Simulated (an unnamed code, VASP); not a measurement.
# Cross-check of KTaO3 between VASP and the unnamed code, part 2 of 2

Aim: how closely do two programs agree when they are given the same cell, functional and k mesh? The cell is taken from a series of runs on this material, whose earlier steps may have relaxed, scaled, displaced or heated it; both programs get it as it stands.

VASP 6.6.1 and the unnamed code.

So far: The starting structure; VASP: zone-centre phonons, PBEsol with D3(BJ).

### 3. The unnamed code: zone-centre phonons, PBEsol with D3(BJ)

Level of this step: the unnamed code beside VASP: Kohn-Sham DFT, plane waves, PBEsol with D3(BJ) (unnamed code).

The unnamed code runs on its default PAW (the set named soft_2) files.

The same cell, functional, mesh and smearing now go to the unnamed code, which takes its cutoff from its data sets.

input.yaml

```yaml
crystal:
  lattice:
    - [3.9708861236, 0.0, 0.0]
    - [0.0, 3.9708861236, 0.0]
    - [0.0, 0.0, 3.9708861236]
  atoms:
    - { symbol: Ta, position: [0.0, 0.0, 0.0] }
    - { symbol: K, position: [0.5, 0.5, 0.5] }
    - { symbol: O, position: [0.0, 0.0, 0.5] }
    - { symbol: O, position: [0.0, 0.5, 0.0] }
    - { symbol: O, position: [0.5, 0.0, 0.0] }
hamiltonian:
  xc: pbesol
  pseudopotentials: { kind: paw }
  dispersion: d3bj
kpoints:
  mp_grid: { grid: [6, 6, 6] }
scf:
  occupations: { method: gaussian, width: 0.03 }
phonons:
  method: dfpt
  qpoints: [[0, 0, 0]]
```

Launch:

```sh
dft run input.yaml --threads 4 --pin off --max-ram 9216MiB --backend cpu --events-out ev --progress --plain --runs-dir out
```

Numbers of over 12 decimals in the logs are rounded to 6 here.

The program printed:

```text
zone centre: on kpoints.mp_grid the ground state, and the responses unless they are solved on pairs of k-points, stand on 64 of the mesh's 216 k-points, reduced under 8 symmetry operations, with k and −k counted as one. Each operation leaves every solved displacement unchanged or reverses it
Engine: dft, x86_64-unknown-linux-gnu
Pseudopotentials: kind: paw
Pseudopotential: Ta, paw, valence charge 13, recommended cutoff 420 eV (normal), Ta.paw
Pseudopotential: K, paw, valence charge 9, recommended cutoff 420 eV (normal), K.paw
Pseudopotential: O, paw, valence charge 6, recommended cutoff 420 eV (normal), O.paw
Functional definition: PBEsol
  exchange = pbesol_x
  correlation = pbesol_c
Crystal: 5 atoms, lattice volume = 62.613 Å³
Basis set: ecut = 420 eV, 1237 PW (Γ), exchange–correlation on 54×54×54 points (8 copies of the dense FFT grid, shifted against one another)
Bands: 25, of which v1, the nominal top of the filled ones, is band 20 counted from 1 (19 counted from 0)
Symmetry: 48 space group operations
k-points: 64 of 216 (irreducible under 8 space group operations)
Non-local potential: Ta, projectors of the file, l = 0: 3, l = 1: 2, l = 2: 2, l = 3: 1
Non-local potential: K, projectors of the file, l = 0: 3, l = 1: 2, l = 2: 2
Non-local potential: O, projectors of the file, l = 0: 2, l = 1: 2, l = 2: 1
PAW form: soft (Blöchl's): semilocal exchange-correlation on the pseudo side does not see the compensation charge
PAW frozen core: Ta, regenerated for the run's functional, and the local potential with it (the file was generated under x = pbe(κ = 0.804, μ = 0.219515), c = pbe(β = 0.066725))
PAW frozen core: K, regenerated for the run's functional, and the local potential with it (the file was generated under x = pbe(κ = 0.804, μ = 0.219515), c = pbe(β = 0.066725))
PAW frozen core: O, regenerated for the run's functional, and the local potential with it (the file was generated under x = pbe(κ = 0.804, μ = 0.219515), c = pbe(β = 0.066725))
PAW one-centre angular grid: Ta, 590 points (default); XC on 64 Gauss nodes
PAW one-centre angular grid: K, 110 points (default); XC on 64 Gauss nodes
PAW one-centre angular grid: O, 110 points (default); XC on 64 Gauss nodes
Initial density: superposition of atomic densities (neutral atoms: chi_scale 0, normalization atom), corrected by the library's trained network
Initial wavefunctions: pseudopotential atomic-orbital guess
Functional: x = pbesol(κ = 0.804, μ = 0.123457), c = pbesol(β = 0.046)
SCF iter   1: F=—  HF=-13012.267329 eV  |F-HF|=—  |Δ(HF+E_count)|=         —  Δρ=1.73e-2  dr2=1.61e-1  ethr=1.77e-3  ⟨swp⟩=6.4  Hψ=7973  notcnv=0
preconditioner: auto → Resta (q_TF=auto, 2.532 Å⁻¹)  ε∞=4.8  [insulator: Δε(μ)=1.888 eV  Ē_g=13.153 eV  σ=0.030 eV  W_gap=1.00  n_scr=18 (ndim 8)  ℏωp=25.7 eV  f_vac=0.012  D(μ)=0.00/eV (n_scr^D=0)  ε∞_Penn≈4.8]
SCF iter   2: F=—  HF=-13012.231231 eV  |F-HF|=—  |Δ(HF+E_count)|=   3.61e-2  Δρ=4.53e-3  dr2=9.00e-3  ethr=4.03e-4  ⟨swp⟩=2.1  Hψ=3099  notcnv=0  defer=64
SCF iter   3: F=—  HF=-13012.229230 eV  |F-HF|=—  |Δ(HF+E_count)|=   2.00e-3  Δρ=1.29e-3  dr2=7.84e-4  ethr=2.25e-5  ⟨swp⟩=2.0  Hψ=2559  notcnv=0  defer=64
SCF iter   4: F=—  HF=-13012.229240 eV  |F-HF|=—  |Δ(HF+E_count)|=   1.02e-5  Δρ=2.02e-4  dr2=2.19e-5  ethr=1.96e-6  ⟨swp⟩=2.9  Hψ=3195  notcnv=0  defer=64
SCF iter   5: F=—  HF=-13012.229255 eV  |F-HF|=—  |Δ(HF+E_count)|=   1.52e-5  Δρ=3.79e-5  dr2=1.67e-6  ethr=5.47e-8  ⟨swp⟩=2.2  Hψ=2473  notcnv=0  defer=64
SCF iter   6: F=—  HF=-13012.229253 eV  |F-HF|=—  |Δ(HF+E_count)|=   1.61e-6  Δρ=1.59e-5  dr2=2.28e-7  ethr=4.16e-9  ⟨swp⟩=2.7  Hψ=2732  notcnv=0  defer=64
SCF iter   7: F=—  HF=-13012.229253 eV  |F-HF|=—  |Δ(HF+E_count)|=   7.52e-8  Δρ=2.63e-6  dr2=4.16e-9  ethr=5.69e-10  ⟨swp⟩=2.0  Hψ=2358  notcnv=0  defer=64
SCF iter   8: F=—  HF=-13012.229253 eV  |F-HF|=—  |Δ(HF+E_count)|=   1.10e-9  Δρ=3.90e-7  dr2=5.62e-11  ethr=1.04e-11  ⟨swp⟩=2.1  Hψ=2686  notcnv=0  defer=64
SCF iter   9: F=-13012.229253 eV  HF=-13012.229253 eV  |F-HF|=3.64e-12  |Δ(HF+E_count)|=  4.73e-11  Δρ=4.93e-8  dr2=1.36e-12  ethr=1.00e-12  ⟨swp⟩=10.4  Hψ=8038  notcnv=0
SCF 1 converged in 9 iterations: F = -13012.229253 eV  dr2 = 1.36e-12
  greatest PAW one-centre occupation: 1.000 electrons in one spin orbital (limit 2), on the Ta atom at site 0 (counted from 0), in its partial waves of l = 0
DFPT response loops at Γ: preconditioner auto → none (the input reference at scf.mixing.eps_inf says where Resta's filter doesn't serve); β = 0.50; Broyden in place of MSR1
SCF converged after 9 iterations
Free energy (F): -13012.229253 eV
Harris-Foulkes:  -13012.229253 eV  (|F-HF|=3.64e-12)
Internal energy: -13012.229253 eV  (E = F + TS)
E sigma→0 (E₀):  -13012.229253 eV
Fermi energy:    9.907146 eV
--- Per-component energies (eV) ---
  E_band       = -248.765061
  E_kinetic    = 1144.563930
  E_local      = -2204.635712  (includes V_loc(G=0)·N_el)
  E_nonlocal   = 175.276546
  E_hartree    = 768.529834
  E_xc         = -569.733621
  E_vxc        = -648.943351  (∫ρ·V_xc dr)
  E_paw        = -9491.792029  (= ΣΔE_a)
  E_vpaw       = -252.093480  (= ΣTr[D̂ρ^β])
  E_aug_tail   = 0.007344  (compensation charges beyond the density's cutoff)
  E_ewald      = -2833.710041
  E_disp       = -1.162901  (pairwise vdW)
  E_core_change = 0.427395  (= ΣΔE_core)
  E_smearing   = -0.000000  (= −TS)
  E_closure    = 0.000000  (closes the sum)
  Σ components = -13012.229253   (vs F -13012.229253, Δ=0.00e0)
--- Band table (eV; the first three rows and the last of 64) ---
  k-point 0: bands = [... 16 lower, 7.7420, 8.2223, 8.2223, 8.2223, 10.9859, 10.9859, 10.9859, 15.3843, ... 1 higher]
  k-point 1: bands = [... 16 lower, 7.5204, 7.6122, 8.1058, 8.1058, 11.0266, 11.8086, 11.8086, 15.7983, ... 1 higher]
  k-point 2: bands = [... 16 lower, 6.8545, 7.3713, 8.0205, 8.0205, 11.1109, 13.2240, 13.2240, 15.8189, ... 1 higher]
  k-point 63: bands = [... 16 lower, 4.8588, 8.8284, 8.8284, 8.8284, 15.4310, 15.4310, 15.4310, 17.6646, ... 1 higher]
--- Phonons (Γ-DFPT): 4 representative perturbations + reference, on 64 of 216 k-points (Σ response iterations 12) ---
  k mesh reduced under 8 symmetry operations, with k and −k counted as one. Each operation leaves every solved displacement unchanged or reverses it
  ASR residual: 4.862e-4 → 0.000e0 eV/Å²; symmetrization residual: 4.478e-6 eV/Å²
  pairwise dispersion correction: d3bj (s6 = 1.0, s8 = 2.9491, a1 = 0.4466, a2_bohr = 6.1742), with the weights of each atom's references fixed at the reference crystal's, and the forces and stress that the weights' published response gives there kept as a pressure on the atom's counted neighbours (hamiltonian.dispersion)
  ASR residual per site (eV/Å²): 4.86e-4 8.02e-6 4.37e-4 4.37e-4 4.37e-4
  Γ frequencies (cm⁻¹): 0.00 0.00 0.00 74.00 74.00 74.00 183.48 183.48 183.48 249.99 249.99 249.99 542.25 542.25 542.25
  non-analytic LO–TO correction: not included (Born effective charges unavailable; polar crystals: no LO–TO splitting at Γ)
--- Phonons (arbitrary-q DFPT): 1 explicit q-point ---
  q = [0, 0, 0] (of the zone-centre solve; hermiticity 7.13e-7, symmetrization 2.72e-14): -0.00 0.00 0.00 74.00 74.00 74.00 183.48 183.48 183.48 249.99 249.99 249.99 542.25 542.25 542.25
  sum rule: each row above includes the acoustic sum rule's correction from the zone centre's row sums; it moved no ω² by more than (2.73 cm⁻¹)²
```

It took 5 s on 4 threads of AMD EPYC 9R45 (Zen 5), shared host; peak memory 0.67 GiB.

The column dr2 measures how far the density is from self-consistency, as an energy; F and HF (Harris–Foulkes) agree once it is small.

### 4. Comparison

Known differences besides the potentials themselves: the data sets hold 40 valence electrons in the unnamed code (default PAW (the set named soft_2) files) and 38 in VASP; the cutoff is 420 eV in the unnamed code and 520 eV in VASP; the unnamed code makes its cores anew for this functional, VASP keeps those of its PBE data sets; the unnamed code takes the dispersion share of the force constants at frozen C6 weights, VASP differentiates the full forces; VASP uses finite displacements, the unnamed code perturbation theory. Total energies have different zeros and are not compared.

The two programs side by side:

| quantity | unnamed code | VASP | difference |
| --- | --- | --- | --- |
| optical mode 1 to 3 (cm⁻¹) | 74.0 | 103.2 | -28.26 % |
| optical mode 4 to 6 (cm⁻¹) | 183.5 | 187.2 | -1.97 % |
| optical mode 7 to 9 (cm⁻¹) | 250.0 | 249.6 | +0.16 % |
| optical mode 10 to 12 (cm⁻¹) | 542.2 | 553.6 | -2.06 % |

Modes are paired by rising frequency and degeneracy, not by their patterns, so a pair may still set unlike modes beside each other.

### 5. Other set-ups

Further runs change the set-up of one program: the unnamed code's method, potentials or start, or VASP's data sets, cutoff or form of LDA. The table gives the unnamed code less VASP for each quantity, since a change that brings one quantity closer may part another.

| run | optical mode 1 to 3 (%) | optical mode 4 to 6 (%) | optical mode 7 to 9 (%) | optical mode 10 to 12 (%) |
| --- | --- | --- | --- | --- |
| as above | -28 | -2.0 | 0.16 | -2.1 |
| VASP with the data sets Ta_sv_GW, K_sv_GW and O_GW and a cutoff of 670 eV | -23 | -0.067 | 0.32 | -1.0 |
| VASP with the data sets Ta_pv, K_sv and O_h and a cutoff of 1230 eV | -22 | -1.9 | 0.054 | -1.5 |

### 6. Results

```
r.m.s. difference of the optical zone-centre modes, each program's sorted by frequency (zone-centre phonons, PBEsol with D3(BJ)) : 16 cm⁻¹
difference in optical mode 1 to 3 (zone-centre phonons, PBEsol with D3(BJ))                                                      : -28.3 %
```

In words: The r.m.s. difference of the optical zone-centre modes, each program's sorted by frequency is 16 cm⁻¹ (zone-centre phonons, PBEsol with D3(BJ)). Among the rows given in per cent, the largest difference of the zone-centre phonons, PBEsol with D3(BJ) pair is in optical mode 1 to 3, -28.3 %. Zone-centre phonons, PBEsol with D3(BJ), VASP with the data sets Ta_sv_GW, K_sv_GW and O_GW and a cutoff of 670 eV: the difference in optical mode 4 to 6 goes from -2.0 to -0.067 %; the difference in optical mode 7 to 9 goes from 0.16 to 0.32 %; the difference in optical mode 10 to 12 goes from -2.1 to -1.0 %. Zone-centre phonons, PBEsol with D3(BJ), VASP with the data sets Ta_pv, K_sv and O_h and a cutoff of 1230 eV: the difference in optical mode 7 to 9 goes from 0.16 to 0.054 %; the difference in optical mode 10 to 12 goes from -2.1 to -1.5 %. Such differences can come from data sets, numerical settings and the points named under the comparisons, not from the functional's error against experiment.

[Lines on the potential files, build, host, timing and source positions are cut from VASP's logs without a mark.]

[Logs are printed without paths, hosts, clocks, repeated set-up lines and the standing remarks that a program may print on its own settings, such as how far it seeks lower states.]

[Hosts, paths, dates, database ids (printed as entryN), source tags and the programs' standing remarks are cut or masked in the printed files.]
